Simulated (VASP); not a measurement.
# Pb: intraband terms of a metal's spectrum

Pb, Fd-3m (no. 227), 2 atoms in the cell. PBE, independent-particle dielectric function; PAW potentials Pb_d (PBE set).

## Input

INCAR.step1:
```
SYSTEM = Pb
PREC = Accurate
ENCUT = 280
ISMEAR = 1
SIGMA = 0.1
EDIFF = 1E-7
LASPH = .True.
KPAR = 4
LWAVE = .False.
LCHARG = .True.
LMAXMIX = 4
```

INCAR.step2:
```
SYSTEM = Pb
PREC = Accurate
ENCUT = 280
ISMEAR = 0
SIGMA = 0.3
EDIFF = 1E-6
LASPH = .True.
KPAR = 4
LWAVE = .True.
LCHARG = .False.
LMAXMIX = 4
ICHARG = 11
NBANDS = 32
NEDOS = 3000
OMEGAMAX = 30
CSHIFT = 0.1
```

INCAR.step3, as INCAR.step2 but for:
```
- LWAVE = .True.
+ LWAVE = .False.
+ LOPTICS = .True.
+ ALGO = None
+ NELM = 1
+ ISTART = 1
```

INCAR.step4, as INCAR.step3 but for:
```
+ WPLASMAI = 0.03
```

INCAR.step5 to INCAR.step6 change the same tag again: WPLASMAI = 0.1, 0.3.

INCAR.step7, as INCAR.step6 but for:
```
- WPLASMAI = 0.3
+ RTIME = 40
```

INCAR.step8, as INCAR.step7 but for:
```
- RTIME = 40
+ RTIME = 5
```

INCAR.step9, as INCAR.step8 but for:
```
- RTIME = 5
+ LNABLA = .True.
```

INCAR.step10, as INCAR.step9 but for:
```
- ISMEAR = 0
- LNABLA = .True.
+ ISMEAR = -5
```

KPOINTS.step1:
```
k-points
0
Gamma
  7 7 7
```

KPOINTS.step2:
```
k-points
0
Gamma
  17 17 17
```

POSCAR:
```
Pb
1.0
    0.0000000000      3.4390000555      3.4390000555
    3.4390000555      0.0000000000      3.4390000555
    3.4390000555      3.4390000555      0.0000000000
Pb
2
Direct
    0.2500000000      0.2500000000      0.2500000000
    0.0000000000      0.0000000000      0.0000000000
```

Commands (each step's output is kept before the next begins):
```
cat potpaw_PBE.64/Pb_d/POTCAR > POTCAR
cp INCAR.step1 INCAR
cp KPOINTS.step1 KPOINTS
mpirun -np 4 vasp_std > vasp.out
cp INCAR.step2 INCAR
cp KPOINTS.step2 KPOINTS
mpirun -np 4 vasp_std > vasp.out
cp INCAR.step3 INCAR
mpirun -np 4 vasp_std > vasp.out
cp INCAR.step4 INCAR
mpirun -np 4 vasp_std > vasp.out
cp INCAR.step5 INCAR
mpirun -np 4 vasp_std > vasp.out
cp INCAR.step6 INCAR
mpirun -np 4 vasp_std > vasp.out
cp INCAR.step7 INCAR
mpirun -np 4 vasp_std > vasp.out
cp INCAR.step8 INCAR
mpirun -np 4 vasp_std > vasp.out
cp INCAR.step9 INCAR
mpirun -np 4 vasp_std > vasp.out
cp INCAR.step10 INCAR
mpirun -np 4 vasp_std > vasp.out
```

## Result

- Bands: 32

One ground state, settings moved in the last step alone:

| Settings | Plasma frequency (eV) | Im ε at 0.5 eV | Im ε at 1 eV | Im ε at 2 eV | Im ε at 4 eV | Time (s) |
|---|---|---|---|---|---|---|
| interband part alone | 3.12 | 29.4 | 18.2 | 14.6 | 7.7 | 17 |
| Drude term, WPLASMAI 0.03 | 3.12 | 31.7 | 18.5 | 14.6 | 7.7 | 15 |
| Drude term, WPLASMAI 0.1 | 3.12 | 36.9 | 19.2 | 14.7 | 7.7 | 16 |
| Drude term, WPLASMAI 0.3 | 3.12 | 46.6 | 20.9 | 14.9 | 7.8 | 16 |
| relaxation time RTIME 40 fs | 3.12 | 30.7 | 18.4 | 14.6 | 7.7 | 15 |
| relaxation time RTIME 5 fs | 3.12 | 39.0 | 19.5 | 14.7 | 7.7 | 15 |
| transversal form (LNABLA) | 3.14 | 29.7 | 18.4 | 14.7 | 7.8 | 15 |
| tetrahedron method | – | – | – | – | – | no result |

Limits: Spin-orbit coupling is left out, which can matter with atoms this heavy.

VASP 6.6.1 took 150 s on 4 cores (Intel Xeon Platinum 8259CL @ 2.50GHz (Skylake/Cascade Lake)), a shared host.
